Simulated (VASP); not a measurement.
# SnO2 (R-3m) in VASP: notebook

SnO2 is run at these levels: LDA, HSE06+D3(BJ); tasks: single point.

Program: VASP 6.6.1. These are calculated values, not measurements. Logs are shortened: lines on timing, memory, paths and dates and some standing lists are left out, and cuts for length are marked.

## Step 1: The cell of the first run

It takes space group R-3m (No. 166, trigonal). The conventional cell has a = 3.208 Å, b = 3.208 Å, c = 12.250 Å, α = 90.00°, β = 90.00°, γ = 120.00°. Within 2.8 Å of Sn (site symmetry -3m) lie 6 O at 2.09 Å. O (site symmetry 3m) has 3 Sn at 2.09 Å and 6 O at 2.67 to 2.85 Å within 2.9 Å.

## Step 2: Single point, LDA

File INCAR:

```
SYSTEM = SnO2
ALGO = Normal
EDIFF = 1E-6
ENCUT = 520
GGA = CA
ISIF = 2
ISMEAR = 0
LASPH = .True.
LCHARG = .False.
LREAL = .False.
LUSENCCL = .False.
LWAVE = .False.
NBANDS = 20
NELM = 60
PREC = Accurate
SIGMA = 0.01
```

File KPOINTS:

```
k-points
0
Gamma
  6 6 6
  0 0 0
```

File POSCAR:

```
SnO2
1.0
    1.6039274505      0.9260279453      4.0833594275
   -1.6039274505      0.9260279453      4.0833594275
    0.0000000000     -1.8520558907      4.0833594275
Sn O
1 2
Direct
    0.5000000000      0.5000000000      0.5000000000
    0.2451630112      0.2451630112      0.2451630112
    0.7548369888      0.7548369888      0.7548369888
```

Potentials or basis: VASP PAW LDA potentials, release 64 (Sn_d, O).

On the command line:

```bash
$ cat potpaw_LDA.64/Sn_d/POTCAR potpaw_LDA.64/O/POTCAR > POTCAR
$ mpirun -np 1 vasp_std > vasp.out
```

OUTCAR:

```text
SYSTEM = SnO2
   EDIFF = 1E-6
   ENCUT = 520
   GGA = CA
   ISIF = 2
   ISMEAR = 0
   LASPH = .True.
   LREAL = .False.
   NELM = 60
   PREC = Accurate

 ion  position               nearest neighbor table
   1  0.500  0.500  0.500-   2 2.09   2 2.09   3 2.09   3 2.09   2 2.09   3 2.09
   2  0.245  0.245  0.245-   1 2.09   1 2.09   1 2.09
   3  0.755  0.755  0.755-   1 2.09   1 2.09   1 2.09

  LATTYP: Found a trigonal (rhomboedric) cell.
 ALAT       =     4.4837412098
 COS(alpha) =     0.7440716719

  Lattice vectors:

 A1 = (   1.6039274505,   0.9260279453,   4.0833594275)
 A2 = (  -1.6039274505,   0.9260279453,   4.0833594275)
 A3 = (   0.0000000000,  -1.8520558907,   4.0833594275)

Analysis of symmetry for initial positions (statically):
=====================================================================
 Subroutine PRICEL returns:
 Original cell was already a primitive cell.

 Routine SETGRP: Setting up the symmetry group for a
 trigonal (rhombohedral) supercell.

 Subroutine GETGRP returns: Found 12 space group operations
 (whereof 12 operations were pure point group operations)
 out of a pool of 12 trial point group operations.

The static configuration has the point symmetry D_3d.

Analysis of symmetry for dynamics (positions and initial velocities):
=====================================================================
 Subroutine PRICEL returns:
 Original cell was already a primitive cell.

 Routine SETGRP: Setting up the symmetry group for a
 trigonal (rhombohedral) supercell.

 Subroutine GETGRP returns: Found 12 space group operations
 (whereof 12 operations were pure point group operations)
 out of a pool of 12 trial point group operations.

The dynamic configuration has the point symmetry D_3d.

 Subroutine INISYM returns: Found 12 space group operations
 (whereof 12 operations are pure point group operations),
 and found     1 'primitive' translations

----------------------------------------------------------------------------------------

                                     Primitive cell

  volume of cell :      36.3896

  direct lattice vectors                    reciprocal lattice vectors
     1.603927451  0.926027945  4.083359427     0.311734798  0.179980170  0.081632131
    -1.603927451  0.926027945  4.083359427    -0.311734798  0.179980170  0.081632131
     0.000000000 -1.852055891  4.083359427     0.000000000 -0.359960339  0.081632131

  length of vectors
     4.483741210  4.483741210  4.483741210     0.369100597  0.369100597  0.369100597

  position of ions in fractional coordinates (direct lattice)
     0.500000000  0.500000000  0.500000000
     0.245163011  0.245163011  0.245163011
     0.754836989  0.754836989  0.754836989

  ion indices of the primitive-cell ions
   primitive index   ion index
                 1           1
                 2           2
                 3           3

----------------------------------------------------------------------------------------

 KPOINTS: k-points

Automatic generation of k-mesh.
 Grid dimensions read from file:
 generate k-points for:    6    6    6

 Generating k-lattice:

  Cartesian coordinates                     Fractional coordinates (reciprocal lattice)
     0.051955800  0.029996695  0.013605355     0.166666667  0.000000000 -0.000000000
    -0.051955800  0.029996695  0.013605355     0.000000000  0.166666667 -0.000000000
     0.000000000 -0.059993390  0.013605355    -0.000000000 -0.000000000  0.166666667

  Length of vectors
     0.061516766  0.061516766  0.061516766

  Shift w.r.t. Gamma in fractional coordinates (k-lattice)
     0.000000000  0.000000000  0.000000000

 Subroutine IBZKPT returns following result:
 ===========================================

 Found     32 irreducible k-points:

 Following reciprocal coordinates:
            Coordinates               Weight
  0.000000  0.000000  0.000000      1.000000
  0.166667  0.000000  0.000000      6.000000
  0.333333  0.000000  0.000000      6.000000
  0.500000  0.000000  0.000000      3.000000
  0.166667  0.166667  0.000000      6.000000
  0.333333  0.166667  0.000000     12.000000
[... 16 lines left out ...]
  0.500000  0.500000  0.166667      6.000000
 -0.333333  0.500000  0.166667     12.000000
 [... further k-points ...]
   k-points           NKPTS =     32   k-points in BZ     NKDIM =     32   number of bands    NBANDS=     20
   number of dos      NEDOS =    301   number of ions     NIONS =      3
   total plane-waves  NPLWV =  46656
   dimension x,y,z NGX =    36 NGY =   36 NGZ =   36
   dimension x,y,z NGXF=    72 NGYF=   72 NGZF=   72
   ions per type =               1   2
   NGX,Y,Z   is equivalent  to a cutoff of  13.35, 13.35, 13.35 a.u.
   NGXF,Y,Z  is equivalent  to a cutoff of  26.70, 26.70, 26.70 a.u.
 SYSTEM =  SnO2
   PREC   = accura    normal or accurate (medium, high low for compatibility)
   ISTART =      0    job   : 0-new  1-cont  2-samecut
   ICHARG =      2    charge: 1-file 2-atom 10-const
   ISPIN  =      1    spin polarized calculation?
   LNONCOLLINEAR =      F non collinear calculations
   LSORBIT =      F    spin-orbit coupling
   LASPH  =      T    aspherical Exc in radial PAW
   ENCUT  =  520.0 eV  38.22 Ry    6.18 a.u.   8.34  8.34  8.34*2*pi/ulx,y,z
   NELM   =     60;   NELMIN=  2; NELMDL= -5     # of ELM steps
   EDIFF  = 0.1E-05   stopping-criterion for ELM
   LREAL  =      F    real-space projection
   EDIFFG = 0.1E-04   stopping-criterion for IOM
   NSW    =      0    number of steps for IOM
   IBRION =     -1    ionic relax: 0-MD 1-quasi-New 2-CG
   NFREE  =      0    steps in history (QN), initial steepest desc. (CG)
   ISIF   =      2    stress and relaxation
   ISYM   =      2    0-nonsym 1-usesym 2-fastsym
   POTIM  = 0.5000    time-step for ionic-motion
   TEBEG  =    0.0;   TEEND  =   0.0 temperature during run
   PSTRESS=    0.0 pullay stress
   NELECT =      26.0000    total number of electrons
   NUPDOWN=      -1.0000    fix difference up-down
   EMIN   =  10.00;   EMAX   =-10.00  energy-range for DOS
   EFERMI =   0.00;   METHOD = LEGACY
   ISMEAR =     0;   SIGMA  =   0.01  broadening in eV -4-tet -1-fermi 0-gaus
   EFERMI_NEDOS =   21; number of points for ismear=-14 and -15
   IALGO  =     38    algorithm
   IMIX   =      4    mixing-type and parameters
     AMIX     =   0.40;   BMIX     =  1.00
     AMIX_MAG =   1.60;   BMIX_MAG =  1.00
  volume/ion in A,a.u.               =      12.13        81.86
  Fermi-wavevector in a.u.,A,eV,Ry     =   1.463547  2.765703 29.143275  2.141970
  Thomas-Fermi vector in A             =   2.579629
   LORBIT       =      0    0 simple, 1 ext, 2 COOP (PROOUT), +10 PAW based schemes
   GGA     = CA    functional components
   LHFCALC =     F    Hartree Fock is set to
   AEXX    =    0.0000 exact exchange contribution
   IVDW    =     0    specifies the selected vdW correction
   LEPSILON=     F    determine dielectric tensor
   LRPA    =     F    only Hartree local field effects (RPA)
 non-spin polarized calculation
 Gauss-broadening in eV      SIGMA  =   0.01
  energy-cutoff  :      520.00
  volume of cell :       36.39
 maximum number of plane-waves:       990
 NGX is ok and might be reduce to    36
   NGX = 17   NGY = 17   NGZ = 17

 number of electron      25.9999998 magnetization

 Free energy of the ion-electron system (eV)
  ---------------------------------------------------
  ext. energy  EPLUGINS =         0.00000000
  ---------------------------------------------------
  free energy    TOTEN  =       -20.55985671 eV

  energy without entropy =      -20.55985671  energy(sigma->0) =      -20.55985671

 E-fermi :   5.6071     XC(G=0): -11.6838

 val. band max:        5.5011570348   @ k =   0.0000   0.0000   0.0000
 cond. band min:       7.0651925388   @ k =   0.0000   0.0000   0.0000
 fundamental gap:      1.5640355039
 Fermi energy:         5.6070971296

 k-point     1 :       0.0000    0.0000    0.0000
  band No.  band energies     occupation
      1     -14.7815      2.00000
      2     -14.4723      2.00000
      3     -14.4723      2.00000
      4     -14.2255      2.00000
      5     -14.2255      2.00000
      6     -12.9622      2.00000
[... 12 lines left out ...]
     19      22.2201      0.00000
     20      22.2201      0.00000

 k-point     2 :       0.1667    0.0000    0.0000
  band No.  band energies     occupation
      1     -14.7589      2.00000
      2     -14.5844      2.00000
      3     -14.4144      2.00000
      4     -14.2697      2.00000
      5     -14.2224      2.00000
      6     -12.7541      2.00000
[... 12 lines left out ...]
     19      20.0197      0.00000
     20      22.3212      0.00000

 k-point     3 :       0.3333    0.0000    0.0000
  band No.  band energies     occupation
      1     -15.1800      2.00000
      2     -14.3974      2.00000
      3     -14.3556      2.00000
      4     -14.2653      2.00000
      5     -14.1545      2.00000
      6     -12.0721      2.00000
[... 12 lines left out ...]
     19      19.6486      0.00000
     20      21.6727      0.00000

 k-point     4 :       0.5000    0.0000    0.0000
  band No.  band energies     occupation
      1     -15.3692      2.00000
      2     -14.3986      2.00000
      3     -14.3542      2.00000
      4     -14.1858      2.00000
      5     -14.0901      2.00000
      6     -11.5115      2.00000
[... 12 lines left out ...]
     19      19.2364      0.00000
     20      20.7298      0.00000

 k-point     5 :       0.1667    0.1667    0.0000
  band No.  band energies     occupation
      1     -14.7568      2.00000
      2     -14.5840      2.00000
      3     -14.4137      2.00000
      4     -14.2708      2.00000
      5     -14.2215      2.00000
      6     -12.7383      2.00000
[... 12 lines left out ...]
     19      19.9495      0.00000
     20      22.4156      0.00000
[... 353 lines left out ...]
      6     -11.1920      2.00000
[... 12 lines left out ...]
     19      20.3645      0.00000
     20      21.5028      0.00000

 k-point    22 :      -0.1667    0.3333    0.1667
  band No.  band energies     occupation
      1     -15.2024      2.00000
      2     -14.5780      2.00000
      3     -14.3468      2.00000
      4     -14.2348      2.00000
      5     -14.1479      2.00000
      6     -11.3813      2.00000
[... 12 lines left out ...]
     19      20.0863      0.00000
     20      21.1620      0.00000

 k-point    23 :       0.5000    0.5000    0.1667
  band No.  band energies     occupation
      1     -15.1807      2.00000
      2     -14.3970      2.00000
      3     -14.3493      2.00000
      4     -14.2731      2.00000
      5     -14.1545      2.00000
      6     -11.9342      2.00000
[... 12 lines left out ...]
     19      19.2747      0.00000
     20      23.6504      0.00000

 k-point    24 :      -0.3333    0.5000    0.1667
  band No.  band energies     occupation
      1     -15.2098      2.00000
      2     -14.5804      2.00000
      3     -14.3463      2.00000
      4     -14.2356      2.00000
      5     -14.1424      2.00000
      6     -11.2375      2.00000
[... 12 lines left out ...]
     19      20.0150      0.00000
     20      22.7979      0.00000

 [... further k-points ...]
[... 5 lines left out ...]
  --------------------------------------------------------------------------------------
  -------------------------------------------------------------------------------------
  Total        0.2900905      0.2900905      0.0549773      0.0000000     -0.0000000     -0.0000000
  in kB       12.7722223     12.7722223      2.4205607      0.0000000     -0.0000000     -0.0000000
  external PRESSURE =       9.3216684 kB  Pullay stress =       0.0000000 kB

 VOLUME and BASIS-vectors are now :
 -----------------------------------------------------------------------------
  energy-cutoff  :      520.00
  volume of cell :       36.39
      direct lattice vectors                 reciprocal lattice vectors
     1.603927451  0.926027945  4.083359427     0.311734798  0.179980170  0.081632131
    -1.603927451  0.926027945  4.083359427    -0.311734798  0.179980170  0.081632131
     0.000000000 -1.852055891  4.083359427     0.000000000 -0.359960339  0.081632131

 POSITION                                       TOTAL-FORCE (eV/Angst)
 -----------------------------------------------------------------------------------
      0.00000     -0.00000      6.12504         0.000000      0.000000      0.000000
      0.00000     -0.00000      3.00327         0.000000     -0.000000      0.062552
      0.00000     -0.00000      9.24681         0.000000      0.000000     -0.062552
 -----------------------------------------------------------------------------------
    total drift:                                0.000000     -0.000000      0.000000

  FREE ENERGIE OF THE ION-ELECTRON SYSTEM (eV)
  ---------------------------------------------------
  free  energy   TOTEN  =       -20.5598567116 eV

  energy  without entropy=      -20.5598567116  energy(sigma->0) =      -20.55985671
```

It took 15 s on 1 × NVIDIA H100 80GB with 1 thread of AMD EPYC 7R13 (Zen 3), shared host; peak memory 1.2 GiB.

Results:

- Free energy: -20.5599 eV
- Pressure: 0.9 GPa
- Largest force: 0.063 eV/Å
- Band gap on the k mesh: 1.56 eV

Forces in eV/Å, atoms in the order of the input:
```
Sn   0.000  0.000  0.000
O    0.000  0.000  0.063
O    0.000  0.000 -0.063
```

Caveat: spin-orbit coupling is left out, which moves the levels of the heavy elements.

## Step 3: Single point, HSE06+D3(BJ)

POSCAR is that of step 2.

File INCAR.step1:

```
SYSTEM = SnO2
ALGO = Normal ; EDIFF = 1E-5
ENCUT = 520 ; GGA = PE
ISIF = 2 ; ISMEAR = 0
LASPH = .True. ; LCHARG = .False.
LREAL = .False. ; LUSENCCL = .False.
LWAVE = .True. ; NBANDS = 20
NELM = 80 ; PREC = Accurate
SIGMA = 0.01
```

File INCAR.step2:

```
SYSTEM = SnO2
ALGO = Normal ; EDIFF = 1E-6
ENCUT = 520 ; GGA = PE
HFSCREEN = 0.2079 ; ISIF = 2
ISMEAR = 0 ; ISTART = 1
IVDW = 12 ; LASPH = .True.
LCHARG = .False. ; LHFCALC = .True.
LREAL = .False. ; LUSENCCL = .False.
LWAVE = .False. ; NBANDS = 20
NELM = 80 ; PREC = Accurate
PRECFOCK = Normal ; SIGMA = 0.01
VDW_A1 = 0.383 ; VDW_A2 = 5.685
VDW_S6 = 1.0 ; VDW_S8 = 2.31
```

KPOINTS is that of step 2.

Potentials or basis: VASP PAW PBE potentials, release 64 (Sn_d, O).

On the command line:

```bash
$ cat potpaw_PBE.64/Sn_d/POTCAR potpaw_PBE.64/O/POTCAR > POTCAR
$ cp INCAR.step1 INCAR
$ mpirun -np 1 vasp_std > vasp.out
$ cp INCAR.step2 INCAR
$ mpirun -np 1 vasp_std > vasp.out
```

OUTCAR:

```text
SYSTEM = SnO2
   EDIFF = 1E-6
   ENCUT = 520
   GGA = PE
   HFSCREEN = 0.2079
   ISIF = 2
   ISMEAR = 0
   ISTART = 1
   IVDW = 12
   LASPH = .True.
   LHFCALC = .True.
   LREAL = .False.
   NELM = 80
   PREC = Accurate
   PRECFOCK = Normal
 IVDW          = 12

 ion  position               nearest neighbor table
   1  0.500  0.500  0.500-   2 2.09   2 2.09   3 2.09   3 2.09   2 2.09   3 2.09
   2  0.245  0.245  0.245-   1 2.09   1 2.09   1 2.09
   3  0.755  0.755  0.755-   1 2.09   1 2.09   1 2.09

  LATTYP: Found a trigonal (rhomboedric) cell.
 ALAT       =     4.4837412098
 COS(alpha) =     0.7440716719

  Lattice vectors:

 A1 = (   1.6039274505,   0.9260279453,   4.0833594275)
 A2 = (  -1.6039274505,   0.9260279453,   4.0833594275)
 A3 = (   0.0000000000,  -1.8520558907,   4.0833594275)

Analysis of symmetry for initial positions (statically):
=====================================================================
 Subroutine PRICEL returns:
 Original cell was already a primitive cell.

 Routine SETGRP: Setting up the symmetry group for a
 trigonal (rhombohedral) supercell.

[... 174 lines left out ...]

  energy without entropy =      -23.03370741  energy(sigma->0) =      -23.03370741

 E-fermi :   4.6067     XC(G=0):  -9.1254

 val. band max:        4.5652271584   @ k =   0.0000   0.0000   0.0000
 cond. band min:       7.8244312562   @ k =   0.0000   0.0000   0.0000
 fundamental gap:      3.2592040978
 Fermi energy:         4.6066775096

 k-point     1 :       0.0000    0.0000    0.0000
  band No.  band energies     occupation
      1     -17.2551      2.00000
      2     -16.8709      2.00000
      3     -16.8709      2.00000
      4     -16.6059      2.00000
      5     -16.6059      2.00000
      6     -15.5552      2.00000
[... 541 lines left out ...]
     19      21.3155      0.00000
     20      24.2573      0.00000

 [... further k-points ...]

------------------------ aborting loop because EDIFF is reached ----------------------------------------

 Edisp (eV)   -0.77066

 E8    (eV) :    -0.4818

  FORCE on cell =-STRESS in cart. coord.  units (eV):
  Direction    XX          YY          ZZ          XY          YZ          ZX
  --------------------------------------------------------------------------------------
  -------------------------------------------------------------------------------------
  Total      -0.31085    -0.31085    -0.15598    -0.00000     0.00000     0.00000
  in kB     -13.68605   -13.68605    -6.86737    -0.00000     0.00000     0.00000
  external pressure =      -11.41 kB  Pullay stress =        0.00 kB

 VOLUME and BASIS-vectors are now :
 -----------------------------------------------------------------------------
  energy-cutoff  :      520.00
  volume of cell :       36.39
      direct lattice vectors                 reciprocal lattice vectors
     1.603927451  0.926027945  4.083359427     0.311734798  0.179980170  0.081632131
    -1.603927451  0.926027945  4.083359427    -0.311734798  0.179980170  0.081632131
     0.000000000 -1.852055891  4.083359427     0.000000000 -0.359960339  0.081632131

 POSITION                                       TOTAL-FORCE (eV/Angst)
 -----------------------------------------------------------------------------------
      0.00000     -0.00000      6.12504         0.000000      0.000000      0.000000
      0.00000     -0.00000      3.00327         0.000000      0.000000     -0.176166
      0.00000     -0.00000      9.24681         0.000000     -0.000000      0.176166
 -----------------------------------------------------------------------------------
    total drift:                               -0.000000      0.000000      0.000000

  FREE ENERGIE OF THE ION-ELECTRON SYSTEM (eV)
  ---------------------------------------------------
  free  energy   TOTEN  =       -23.8043640297 eV

  energy  without entropy=      -23.8043640297  energy(sigma->0) =      -23.80436403
```

OUTCAR.step1:

```text
SYSTEM = SnO2
   EDIFF = 1E-5
   ENCUT = 520
   GGA = PE
   ISIF = 2
   ISMEAR = 0
[... 779 lines left out ...]
      0.00000     -0.00000      6.12504         0.000000     -0.000000      0.000000
      0.00000     -0.00000      3.00327        -0.000000     -0.000000      0.494099
      0.00000     -0.00000      9.24681        -0.000000      0.000000     -0.494099
 -----------------------------------------------------------------------------------
    total drift:                                0.000000     -0.000000      0.000000

  FREE ENERGIE OF THE ION-ELECTRON SYSTEM (eV)
  ---------------------------------------------------
  free  energy   TOTEN  =       -18.0644697767 eV

  energy  without entropy=      -18.0644697767  energy(sigma->0) =      -18.06446978
```

Run time: 20 min. Hardware: 1 × NVIDIA H100 80GB with 1 thread of AMD EPYC 7R13 (Zen 3), shared host; peak memory 1.2 GiB.

Results:

* Free energy: -23.8044 eV
* Pressure: -1.1 GPa
* Largest force: 0.176 eV/Å
* Band gap on the k mesh: 3.26 eV
* Dispersion energy per atom: -0.257 eV

Forces on the atoms (eV/Å):
```
Sn   0.000  0.000  0.000
O    0.000  0.000 -0.176
O    0.000  0.000  0.176
```

Stress tensor (GPa, compression positive):
```
-1.37  0.00  0.00
 0.00 -1.37  0.00
 0.00  0.00 -0.69
```

Levels at points of the mesh, in eV from the valence-band top:
```csv
k point,band 9,band 10,band 11,band 12,band 13,band 14,band 15,band 16,band 17,band 18
"(0.00, 0.00, 0.00)",-1.55,-1.55,-1.36,-1.36,0.00,3.26,7.17,12.74,12.74,15.95
"(0.50, 0.00, 0.00)",-4.64,-3.51,-2.30,-1.43,-1.02,7.58,9.97,12.12,14.76,15.45
"(0.50, 0.50, 0.00)",-5.43,-3.92,-1.14,-0.45,-0.06,6.78,8.70,13.16,13.53,15.36
"(0.50, 0.50, 0.50)",-2.33,-1.88,-1.88,-1.12,-1.12,5.53,7.74,13.45,13.45,16.69
```

Caveat: the PAW data sets were made with another functional, which shifts forces and pressure a little; spin-orbit coupling is left out, which moves the levels of the heavy elements.
